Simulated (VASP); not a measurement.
## CrSBr: zone-centre modes, functional by functional

Aim: the vibrations of CrSBr at the zone centre, at several levels of theory. The starting structure is a computed structure from the Materials Project. These runs hold a net moment, 6.0 μB a cell; experiment finds antiferromagnetic order in this phase at low temperature (arxiv:2007.10715), so these aren't the modes of its ground state.

Main program and level: VASP 6.6.1; Kohn-Sham DFT with plane waves and PAW; LDA+U (Cr d 3.7 eV), PBEsol+U (Cr d 3.7 eV) and PBE+U (Cr d 3.7 eV).

## 1. The structure

It takes space group Pmmn (No. 59, orthorhombic). The conventional cell has a = 3.540 Å, b = 4.755 Å, c = 8.394 Å, α = 90.00°, β = 90.00°, γ = 90.00°. Nearest to Br lie 2 Cr at 2.51 Å. Nearest to Cr lie 4 S at 2.39 to 2.42 Å and 2 Br at 2.51 Å. S has 4 Cr at 2.39 to 2.42 Å nearest. Farther neighbours and most contacts between anions are not listed.

Coordinates:

```
Br Cr S
1.0
     3.54046    0.00000    0.00000
     0.00000    4.75547    0.00000
     0.00000    0.00000    8.39404
Br Cr S
2 2 2
Direct
  0.50000 0.50000 0.33404
  0.00000 0.00000 0.66596
  0.00000 0.50000 0.12126
  0.50000 0.00000 0.87874
  0.00000 0.00000 0.07050
  0.50000 0.50000 0.92950
```

## 2. Modes with LDA+U (Cr d 3.7 eV)

LDA, the lowest rung, knows the local density alone. The U is chosen by hand, not computed for this crystal, and pushes the named shell towards whole occupations. The cell comes from a relaxation at this level, not shown (127.27 Å³).

The input, INCAR:

```
SYSTEM = CrSBr
PREC = Accurate
ENCUT = 450
EDIFF = 1E-08
NELM = 100
ISMEAR = 0
SIGMA = 0.03
LREAL = .FALSE.
ALGO = Normal
GGA = CA
NBANDS = 34
ISPIN = 2
MAGMOM = 0 0 3 3 0 0
LDAU = .TRUE.
LDAUTYPE = 2
LDAUL = -1 2 -1
LDAUU = 0 3.7 0
LDAUJ = 0 0 0
LDAUPRINT = 1
LASPH = .TRUE.
LMAXMIX = 4
LORBIT = 11
LWAVE = .FALSE.
LCHARG = .FALSE.
KPAR = 4
IBRION = 6
NFREE = 2
POTIM = 0.015
NSW = 1
ISIF = 2
```

The input, POSCAR:

```
CrSBr
1.0
    3.4949722132      0.0000000000      0.0000000000
    0.0000000000      4.7094986258      0.0000000000
    0.0000000000      0.0000000000      7.7322458734
Br Cr S
2 2 2
Direct
    0.5000000000      0.5000000000      0.3583323801
    0.0000000000      0.0000000000      0.6416676199
    0.0000000000      0.5000000000      0.1304076758
    0.5000000000      0.0000000000      0.8695923242
    0.0000000000      0.0000000000      0.0781215610
    0.5000000000      0.5000000000      0.9218784390
```

The input, KPOINTS:

```
Automatic mesh
0
Gamma
6 6 4
0 0 0
```

PAW data sets: Br, Cr_pv and S (LDA family, release 64).

Started as:

```console
$ mpirun -np 4 vasp_std
```

What it wrote:

```text
[banner, memory and clock lines left out]
running    4 mpi-ranks, on    1 nodes
 distrk:  each k-point on    1 cores,    4 groups
 distr:  one band on    1 cores,    1 groups

 POSCAR found type information on POSCAR BrCrS
 POSCAR found :  3 types and       6 ions
 LDA part: xc-table for (Slater(with rela. corr.)+CA(PZ))
 , standard interpolation
 POSCAR, INCAR and KPOINTS ok, starting setup
 FFT: planning ... GRIDC
 FFT: planning ... GRID_SOFT
 FFT: planning ... GRID
 WAVECAR not read
 entering main loop
       N       E                     dE             d eps       ncg     rms          rms(c)
DAV:   1     0.449201875318E+03    0.44920E+03   -0.23613E+04  7216   0.126E+03
DAV:   2     0.525435643874E+01   -0.44395E+03   -0.42496E+03  7258   0.348E+02
DAV:   3    -0.341652659316E+02   -0.39420E+02   -0.38597E+02  7980   0.104E+02
DAV:   4    -0.352040369809E+02   -0.10388E+01   -0.10366E+01  7584   0.167E+01
DAV:   5    -0.352322159158E+02   -0.28179E-01   -0.28171E-01  9350   0.270E+00    0.185E+01
DAV:   6    -0.347870575003E+02    0.44516E+00   -0.41816E+01  7792   0.506E+01    0.171E+01
DAV:   7    -0.337695766974E+02    0.10175E+01   -0.10090E+01  7638   0.340E+01    0.701E+00
DAV:   8    -0.338615773742E+02   -0.92001E-01   -0.93678E-01  6924   0.444E+00    0.364E+00
DAV:   9    -0.338581308126E+02    0.34466E-02   -0.11691E-01  8456   0.311E+00    0.915E-01
DAV:  10    -0.338611781270E+02   -0.30473E-02   -0.29326E-02  7462   0.113E+00    0.394E-01
DAV:  11    -0.338616236888E+02   -0.44556E-03   -0.13238E-03  8054   0.241E-01    0.199E-01
DAV:  12    -0.338618620309E+02   -0.23834E-03   -0.27484E-04  8254   0.117E-01    0.979E-02
DAV:  13    -0.338618768510E+02   -0.14820E-04   -0.70304E-05  8018   0.587E-02    0.382E-02
DAV:  14    -0.338618809162E+02   -0.40652E-05   -0.13573E-05  7942   0.236E-02    0.173E-02
DAV:  15    -0.338618819019E+02   -0.98569E-06   -0.35845E-06  7720   0.942E-03    0.748E-03
DAV:  16    -0.338618820078E+02   -0.10590E-06   -0.59853E-07  8368   0.435E-03    0.316E-03
DAV:  17    -0.338618820319E+02   -0.24076E-07   -0.21070E-07  9044   0.282E-03    0.174E-03
DAV:  18    -0.338618820439E+02   -0.12005E-07   -0.34493E-08  6406   0.102E-03    0.968E-04
DAV:  19    -0.338618820463E+02   -0.24229E-08   -0.29985E-09  3788   0.334E-04
   1 F= -.33861882E+02 E0= -.33861882E+02  d E =-.394537E-11  mag=     6.0000
[... from here on, the cycles between the ionic steps are left out ...]
   2 F= -.33861267E+02 E0= -.33861267E+02  d E =-.565194E-11  mag=     6.0000
   3 F= -.33861267E+02 E0= -.33861267E+02  d E =-.604993E-11  mag=     6.0000
   4 F= -.33861730E+02 E0= -.33861730E+02  d E =-.434318E-11  mag=     6.0000
   5 F= -.33861730E+02 E0= -.33861730E+02  d E =-.438857E-11  mag=     6.0000
   6 F= -.33860949E+02 E0= -.33860949E+02  d E =-.105763E-41  mag=     6.0000
   7 F= -.33860932E+02 E0= -.33860932E+02  d E =-.778750E-12  mag=     6.0000
   8 F= -.33860716E+02 E0= -.33860716E+02  d E =-.512572E-11  mag=     6.0000
   9 F= -.33860715E+02 E0= -.33860715E+02  d E =-.501564E-11  mag=     6.0000
  10 F= -.33860789E+02 E0= -.33860789E+02  d E =-.379655E-11  mag=     6.0000
  11 F= -.33860789E+02 E0= -.33860789E+02  d E =-.380851E-11  mag=     6.0000
  12 F= -.33860190E+02 E0= -.33860190E+02  d E =-.572305E-39  mag=     6.0000
  13 F= -.33860157E+02 E0= -.33860157E+02  d E =-.369147E-13  mag=     6.0000
  14 F= -.33861008E+02 E0= -.33861008E+02  d E =-.513321E-11  mag=     6.0000
  15 F= -.33861008E+02 E0= -.33861008E+02  d E =-.505956E-11  mag=     6.0000
  16 F= -.33860592E+02 E0= -.33860592E+02  d E =-.413926E-11  mag=     6.0000
  17 F= -.33860592E+02 E0= -.33860592E+02  d E =-.414054E-11  mag=     6.0000
  18 F= -.33860894E+02 E0= -.33860894E+02  d E =-.116236E-12  mag=     6.0000
 Finite differences progress:
  Degree of freedom:   9/  9
  Displacement:        1/  2
  Total:              17/ 18
 bond charge predicted
       N       E                     dE             d eps       ncg     rms          rms(c)
DAV:   1    -0.338572585225E+02    0.36353E-02   -0.97836E-01  6662   0.317E+00    0.473E-01
DAV:   2    -0.338611194035E+02   -0.38609E-02   -0.42871E-02  7490   0.128E+00    0.261E-01
DAV:   3    -0.338609017261E+02    0.21768E-03   -0.16808E-03  7910   0.538E-01    0.143E-01
DAV:   4    -0.338608509695E+02    0.50757E-04   -0.18468E-04  8134   0.181E-01    0.107E-01
DAV:   5    -0.338608203469E+02    0.30623E-04   -0.24928E-04  7364   0.669E-02    0.508E-02
DAV:   6    -0.338608200042E+02    0.34263E-06   -0.48932E-05  7622   0.639E-02    0.126E-02
DAV:   7    -0.338608188713E+02    0.11330E-05   -0.39049E-06  8340   0.168E-02    0.829E-03
DAV:   8    -0.338608186401E+02    0.23114E-06   -0.19859E-06  7970   0.110E-02    0.368E-03
DAV:   9    -0.338608186390E+02    0.11169E-08   -0.18378E-07  7942   0.242E-03    0.122E-03
DAV:  10    -0.338608186349E+02    0.41382E-08   -0.50019E-08  6666   0.118E-03
  19 F= -.33860819E+02 E0= -.33860819E+02  d E =-.104446E-39  mag=     6.0000
 Finite differences progress:
  Degree of freedom:   9/  9
  Displacement:        2/  2
  Total:              18/ 18
```

Elapsed: 9.9 min, on 4 MPI ranks of Intel Xeon 6975P-C (Granite Rapids), shared host; peak memory 2.2 GiB; 39 min of CPU time.

Lines that name or quote the potential files are left out of all logs, and their timing lines are given in words.

(Part 1 of 3 ends here.)

[Lines on the potential files, build, host, timing and source positions are cut from VASP's logs without a mark.]

[Logs are printed without paths, hosts, clocks, repeated set-up lines and the standing remarks that a program may print on its own settings, such as how far it seeks lower states.]

[Hosts, paths, dates, database ids (printed as entryN), source tags and the programs' standing remarks are cut or masked in the printed files.]
